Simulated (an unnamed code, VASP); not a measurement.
# GaN: VASP beside the unnamed code, part 3 of 3

One calculation is typed for both programs; each brings its own data sets. How far apart do they land? The cell is taken from a series of runs on this material, whose earlier steps may have relaxed, scaled, displaced or heated it; both programs get it as it stands.

VASP 6.6.1 and the unnamed code.

So far: Starting point; VASP: zone-centre phonons, PBE.

### Step 3. The unnamed code: zone-centre phonons, PBE

Level of this step: the unnamed code beside VASP: Kohn-Sham DFT, plane waves, PBE (unnamed code).

The unnamed code runs on its PAW soft_1 files.

The same cell, functional and mesh now go to the unnamed code, which takes its cutoff from its data sets.

Contents of input.yaml:

```yaml
crystal:
  lattice:
    - [3.2609329965, 0.0, 0.0]
    - [-1.6304664983, 2.824050815, 0.0]
    - [0.0, 0.0, 5.3127345252]
  atoms:
    - { symbol: "N", position: [0.3333333333, 0.6666666667, 0.3759255166] }
    - { symbol: "N", position: [0.6666666667, 0.3333333333, 0.8759255166] }
    - { symbol: Ga, position: [0.3333333333, 0.6666666667, -0.0009255166] }
    - { symbol: Ga, position: [0.6666666667, 0.3333333333, 0.4990744834] }
kpoints:
  mp_grid: { grid: [18, 18, 8] }
hamiltonian:
  xc: pbe
  pseudopotentials: { kind: paw, paw: { folder: soft_1 } }
scf:
  occupations: { method: fixed }
output:
  eigenvalues: true
phonons:
  method: dfpt
  dielectric: true
  rigid_motions: translations
```

On the command line:

```console
$ dft run input.yaml --threads 4 --pin off --max-ram 16384MiB --backend cpu --events-out ev --progress --plain --runs-dir out
```

Numbers of over 12 decimals in the logs are rounded to 6 here.

What it wrote:

```text
Engine: dft, aarch64-unknown-linux-gnu
Pseudopotentials: kind: paw
Pseudopotential: N, paw, valence charge 5, recommended cutoff 420 eV (normal), soft_1/N.paw
Pseudopotential: Ga, paw, valence charge 13, recommended cutoff 420 eV (normal), soft_1/Ga.paw
Functional definition: PBE
  parameter kappa = 0.804
  parameter beta = 0.066725
  exchange = pbe_x(kappa = kappa, mu = beta*pi^2/3)
  correlation = pbe_c(beta = beta)
Crystal: 4 atoms, lattice volume = 48.925 Å³
Basis set: ecut = 420 eV, 989 PW (Γ), exchange–correlation on 48×48×72 points (8 copies of the dense FFT grid, shifted against one another)
Bands: 22, of which v1, the nominal top of the filled ones, is band 18 counted from 1 (17 counted from 0)
Symmetry: 12 space group operations
k-points: 695 of 2592 (irreducible under 2 space group operations, time reversal used)
Non-local potential: N, projectors of the file, l = 0: 2, l = 1: 2, l = 2: 1
Non-local potential: Ga, projectors of the file, l = 0: 2, l = 1: 2, l = 2: 3, l = 3: 1
PAW form: soft (Blöchl's): semilocal exchange-correlation on the pseudo side does not see the compensation charge
PAW one-centre angular grid: N, 110 points (default); XC on 64 Gauss nodes
PAW one-centre angular grid: Ga, 590 points (default); XC on 64 Gauss nodes
Initial density: superposition of atomic densities (chi_scale 0.1, normalization cell, long waves kept (reshape's long-wave potential 0.00 eV rms))
Initial wavefunctions: pseudopotential atomic-orbital guess
Functional: x = pbe(κ = 0.804, μ = 0.219515), c = pbe(β = 0.066725)
SCF iter   1: F=—  HF=-8337.012720 eV  |F-HF|=—  |Δ(HF+E_count)|=         —  Δρ=1.04e-1  dr2=4.54e0  ethr=3.10e-3  ⟨swp⟩=4.0  Hψ=53531  notcnv=0  defer=124
preconditioner: auto → Resta (q_TF=auto, 2.592 Å⁻¹)  ε∞=4.8  [insulator: Δε(μ)=2.215 eV  Ē_g=16.409 eV  n_scr=22 (ndim 8)  ℏωp=31.9 eV  f_vac=0.000  ε∞_Penn≈4.8]
SCF iter   2: F=—  HF=-8335.905766 eV  |F-HF|=—  |Δ(HF+E_count)|=    1.11e0  Δρ=4.49e-2  dr2=5.07e-1  ethr=3.10e-3  ⟨swp⟩=2.1  Hψ=31806  notcnv=0  defer=401
SCF iter   3: F=—  HF=-8335.822818 eV  |F-HF|=—  |Δ(HF+E_count)|=   8.29e-2  Δρ=1.74e-2  dr2=1.12e-1  ethr=1.41e-3  ⟨swp⟩=2.0  Hψ=16772  notcnv=0  defer=1370
SCF iter   4: F=—  HF=-8335.808144 eV  |F-HF|=—  |Δ(HF+E_count)|=   1.47e-2  Δρ=2.98e-3  dr2=5.53e-3  ethr=3.11e-4  ⟨swp⟩=3.0  Hψ=29105  notcnv=0  defer=1384
SCF iter   5: F=—  HF=-8335.808565 eV  |F-HF|=—  |Δ(HF+E_count)|=   4.20e-4  Δρ=2.74e-3  dr2=2.17e-3  ethr=1.54e-5  ⟨swp⟩=2.0  Hψ=29113  notcnv=0  defer=1387
SCF iter   6: F=—  HF=-8335.809631 eV  |F-HF|=—  |Δ(HF+E_count)|=   1.07e-3  Δρ=9.81e-4  dr2=3.64e-4  ethr=6.01e-6  ⟨swp⟩=3.0  Hψ=29193  notcnv=0  defer=1387
SCF iter   7: F=—  HF=-8335.809909 eV  |F-HF|=—  |Δ(HF+E_count)|=   2.78e-4  Δρ=2.22e-4  dr2=2.57e-5  ethr=1.01e-6  ⟨swp⟩=2.0  Hψ=28226  notcnv=0  defer=1368
SCF iter   8: F=—  HF=-8335.809934 eV  |F-HF|=—  |Δ(HF+E_count)|=   2.52e-5  Δρ=3.24e-5  dr2=4.12e-7  ethr=7.14e-8  ⟨swp⟩=2.0  Hψ=28024  notcnv=0  defer=73
SCF iter   9: F=—  HF=-8335.809935 eV  |F-HF|=—  |Δ(HF+E_count)|=   7.29e-7  Δρ=3.57e-6  dr2=6.12e-9  ethr=1.14e-9  ⟨swp⟩=2.0  Hψ=27231  notcnv=0
SCF iter  10: F=—  HF=-8335.809935 eV  |F-HF|=—  |Δ(HF+E_count)|=   7.33e-9  Δρ=5.80e-7  dr2=1.10e-10  ethr=1.70e-11  ⟨swp⟩=2.1  Hψ=26544  notcnv=0
SCF iter  11: F=-8335.809935 eV  HF=-8335.809935 eV  |F-HF|=3.64e-12  |Δ(HF+E_count)|=  1.18e-10  Δρ=1.22e-7  dr2=5.03e-12  ethr=1.00e-12  ⟨swp⟩=6.4  Hψ=82521  notcnv=0
SCF 1 converged in 11 iterations: F = -8335.809935 eV  dr2 = 5.03e-12
  greatest PAW one-centre occupation: 0.995 electrons in one spin orbital (limit 2), on the Ga atom at site 2 (counted from 0), in its partial waves of l = 2
DFPT response loops at Γ: preconditioner auto → Resta (q_TF=auto, 2.592 Å⁻¹)  ε∞=6.4 (no band partly filled); β = 1.00, the filter's whole step (`scf.mixing.beta` (0.50) is not read by the response loops at its default; to damp them type it under 1.00, their step now; it binds the ground state too); Broyden in place of MSR1
── the response to a field inside a basis, on 18×18×8 k-points: an SCF that follows is theirs, and a resumed run solves both again ──
Bands: 19, of which v1, the nominal top of the filled ones, is band 18 counted from 1 (17 counted from 0)
k-points: 360 of 2592 (irreducible under 4 space group operations, time reversal used)
Initial density: handed on by an earlier stage of this run
Initial wavefunctions: pseudopotential atomic-orbital guess (no wavefunctions were taken with the density)
Eigensolver: Dense (360 Hₖ)
SCF iter   1: F=—  HF=-8335.807652 eV  |F-HF|=—  |Δ(HF+E_count)|=         —  Δρ=3.70e-4  dr2=2.14e-5  ethr=1.00e-1
preconditioner: auto → Resta (q_TF=auto, 2.592 Å⁻¹)  ε∞=5.9  [insulator: Δε(μ)=1.700 eV  Ē_g=14.447 eV  n_scr=22 (ndim 8)  ℏωp=31.9 eV  f_vac=0.013  ε∞_Penn≈5.9]
SCF iter   2: F=—  HF=-8335.807656 eV  |F-HF|=—  |Δ(HF+E_count)|=   3.45e-6  Δρ=2.96e-4  dr2=1.79e-5  ethr=5.94e-8
SCF iter   3: F=—  HF=-8335.807656 eV  |F-HF|=—  |Δ(HF+E_count)|=   7.34e-7  Δρ=4.22e-5  dr2=4.70e-7  ethr=4.98e-8
SCF iter   4: F=—  HF=-8335.807654 eV  |F-HF|=—  |Δ(HF+E_count)|=   2.46e-6  Δρ=1.17e-5  dr2=3.26e-8  ethr=1.30e-9
SCF iter   5: F=-8335.807654 eV  HF=-8335.807654 eV  |F-HF|=3.09e-9  |Δ(HF+E_count)|=   1.85e-7  Δρ=4.21e-6  dr2=5.23e-9  ethr=9.05e-11
SCF 1 converged in 5 iterations: F = -8335.807654 eV  dr2 = 5.23e-9
  greatest PAW one-centre occupation: 0.995 electrons in one spin orbital (limit 2), on the Ga atom at site 3 (counted from 0), in its partial waves of l = 2
DFPT response loops at Γ: preconditioner auto → Resta (q_TF=auto, 2.592 Å⁻¹)  ε∞=5.9 (no band partly filled); β = 1.00, the filter's whole step (`scf.mixing.beta` (0.50) is not read by the response loops at its default; to damp them type it under 1.00, their step now; it binds the ground state too); Broyden in place of MSR1
WARN: field response: ε∞ stands inside a basis, on 18×18×8 points; the force constants stand on the 18×18×8 k-mesh, whose period is 11.69 times the interband length at k = (0.0000, 0.0000, 0.0000), direct gap 1.451 eV, under 14: take them and everything formed from them as unconverged, and compare with a denser kpoints.mp_grid
SCF converged after 11 iterations
Free energy (F): -8335.809935 eV
Harris-Foulkes:  -8335.809935 eV  (|F-HF|=3.64e-12)
Internal energy: -8335.809935 eV  (E = F + TS)
E sigma→0 (E₀):  -8335.809935 eV
Fermi energy:    8.680628 eV
--- Per-component energies (eV) ---
  E_band       = -42.876524
  E_kinetic    = 476.499100
  E_local      = -2939.771456  (includes V_loc(G=0)·N_el)
  E_nonlocal   = -109.799282
  E_hartree    = 1830.632331
  E_xc         = -242.857124
  E_vxc        = -259.496861  (∫ρ·V_xc dr)
  E_paw        = -4248.661420  (= ΣΔE_a)
  E_vpaw       = -871.573976  (= ΣTr[D̂ρ^β])
  E_aug_tail   = 0.001380  (compensation charges beyond the density's cutoff)
  E_ewald      = -3101.853463
  E_smearing   = -0.000000  (= −TS)
  E_closure    = -0.000000  (closes the sum)
  Σ components = -8335.809935   (vs F -8335.809935, Δ=0.00e0)
--- Band table (eV; the first three rows and the last of 695) ---
  k-point 0: bands = [... 14 lower, 7.7329, 8.6503, 8.6806, 8.6806, 10.1319, 12.4962, 17.4772, 18.1982]
  k-point 1: bands = [... 14 lower, 7.7672, 8.1056, 8.6431, 8.6431, 10.6141, 12.5279, 17.3686, 18.2175]
  k-point 2: bands = [... 14 lower, 7.8656, 7.8656, 8.5359, 8.5359, 11.3876, 12.6009, 17.0994, 17.8174]
  k-point 694: bands = [... 14 lower, 4.9485, 5.2620, 6.6830, 7.0801, 14.3776, 14.7230, 15.8433, 16.2989]
--- Phonons (Γ-DFPT): 4 representative perturbations + reference, on 695 of 2592 k-points (Σ response iterations 13) ---
  k mesh reduced under 2 symmetry operations, with k and −k counted as one. Each operation leaves every solved perturbation unchanged. A smaller set is not considered because the run solves the response to a homogeneous field
  ASR residual: 7.694e-5 → 0.000e0 eV/Å²; symmetrization residual: 5.941e-6 eV/Å²
  ASR residual per site (eV/Å²): 6.28e-5 6.28e-5 7.69e-5 7.69e-5
  Γ frequencies (cm⁻¹): 0.00 0.00 0.00 137.02 137.02 305.70 470.51 494.24 494.24 499.10 499.10 623.21
  ε∞ (high-frequency dielectric tensor):
        6.224398    -0.000000    -0.000000
       -0.000000     6.224398     0.000000
       -0.000000     0.000000     6.420341
  ε⁰ (static dielectric tensor: ions relaxed, cell fixed):
       11.198299    -0.000000    -0.000000
       -0.000000    11.198299    -0.000000
       -0.000000    -0.000000    12.533630
  ε⁰ − ε∞ (ionic part):
        4.973901    -0.000000    -0.000000
       -0.000000     4.973901    -0.000000
       -0.000000    -0.000000     6.113289
  softest optical mode at Γ: 137.02 cm⁻¹; the repairs (sum rule, projections) moved no ω² at Γ by more than (1.61 cm⁻¹)²
  Born effective charges Z* (e; rows j = field, columns β = displacement):
    site 0:
        -2.65427    0.00000    0.00000
         0.00000   -2.65427    0.00000
         0.00000    0.00000   -2.80137
    site 1:
        -2.65427    0.00000    0.00000
         0.00000   -2.65427    0.00000
         0.00000   -0.00000   -2.80137
    site 2:
         2.65427   -0.00000   -0.00000
        -0.00000    2.65427   -0.00000
        -0.00000   -0.00000    2.80137
    site 3:
         2.65427   -0.00000   -0.00000
        -0.00000    2.65427   -0.00000
        -0.00000    0.00000    2.80137
  Z* charge neutrality: 2.379e-3 e pre-enforcement
  solved inside a basis spanned on kpoints, on 18×18×8 k-points, its susceptibility summed on 22×22×12: ε∞ is read to err by 2.3e-2, Z* by 2.3e-2 e (field_mesh: kpoints solves on kpoints); Z* is corrected for what the basis lacks
  optical modes at Γ without the LO–TO term, one row a degenerate level:
      ω (cm⁻¹)  modes    IR ((D/Å)²/amu)
        137.02      2             0.0000
        305.70      1             0.0000
        470.51      1            31.0450
[...]
optical modes at Γ + LO–TO along q̂ = [1.0000, 0.0000, 0.0000]:
      ω (cm⁻¹)  modes    IR ((D/Å)²/amu)
[...]
optical modes at Γ + LO–TO along q̂ = [0.0000, 1.0000, 0.0000]:
      ω (cm⁻¹)  modes    IR ((D/Å)²/amu)
[...]
623.21      1             0.0000
        662.92      1            27.8704
  optical modes at Γ + LO–TO along q̂ = [0.0000, 0.0000, 1.0000]:
      ω (cm⁻¹)  modes    IR ((D/Å)²/amu)
        137.02      2             0.0000
        305.70      1             0.0000
        494.24      2            55.7409
        499.10      2             0.0000
        623.21      1             0.0000
        657.40      1            31.0450
```

Run time: 3.4 min. Hardware: 4 threads of Arm Neoverse V2, shared host; peak memory 3.3 GiB.

The column dr2 measures how far the density is from self-consistency, as an energy; F and HF (Harris–Foulkes) agree once it is small.

### Step 4. Comparison

Known differences besides the potentials themselves: fixed occupations in the unnamed code, narrow Gaussian smearing in VASP; VASP's response is taken on the typed mesh, the unnamed code refines its own for the field response alone; the cutoff is 420 eV in the unnamed code and 600 eV in VASP; VASP's log repeats an internal error in its field response. Total energies have different zeros and are not compared.

Both answers:

| quantity | unnamed code | VASP | difference |
| --- | --- | --- | --- |
| ε∞ xx | 6.22 | 6.18 | +0.65 % |
| ε∞ yy | 6.22 | 6.18 | +0.65 % |
| ε∞ zz | 6.42 | 6.40 | +0.33 % |
| Born charge of N1 (mean of the diagonal) (e) | -2.70 | -2.70 | 0.00 |
| Born charge of Ga3 (mean of the diagonal) (e) | 2.70 | 2.70 | 0.00 |
| optical mode 1 to 2 (cm⁻¹) | 137.0 | 136.6 | +0.31 % |
| optical mode 3 (cm⁻¹) | 305.7 | 306.9 | -0.40 % |
| optical mode 4 (cm⁻¹) | 470.5 | 468.0 | +0.54 % |
| optical mode 5 to 6 (cm⁻¹) | 494.2 | 491.8 | +0.50 % |
| optical mode 7 to 8 (cm⁻¹) | 499.1 | 496.7 | +0.49 % |
| optical mode 9 (cm⁻¹) | 623.2 | 621.9 | +0.20 % |

Modes are paired by rising frequency, not by their patterns, so a pair may set unlike modes beside each other; they are those without the splitting of longitudinal modes.

### Step 5. What came out

```yaml
r_m_s_difference_of_the_optical_zone_centre_modes_each_program_s_sorted_by_frequency_zone_centre_phonons_pbe: 1.9 cm⁻¹
difference_in_eps_infinity_xx_zone_centre_phonons_pbe: +0.7 %
```

The r.m.s. difference of the optical zone-centre modes, each program's sorted by frequency is 1.9 cm⁻¹ (zone-centre phonons, PBE). Among the rows given in per cent, the largest difference of the zone-centre phonons, PBE pair is in ε∞ xx, +0.7 %. How closely two codes agree says nothing of how well the functional describes the real material.

[Lines on the potential files, build, host, timing and source positions are cut from VASP's logs without a mark.]

[Logs are printed without paths, hosts, clocks, repeated set-up lines and the standing remarks that a program may print on its own settings, such as how far it seeks lower states.]

[Hosts, paths, dates, database ids (printed as entryN), source tags and the programs' standing remarks are cut or masked in the printed files.]

[VASP runs that did not converge can be left out without a line of their own.]
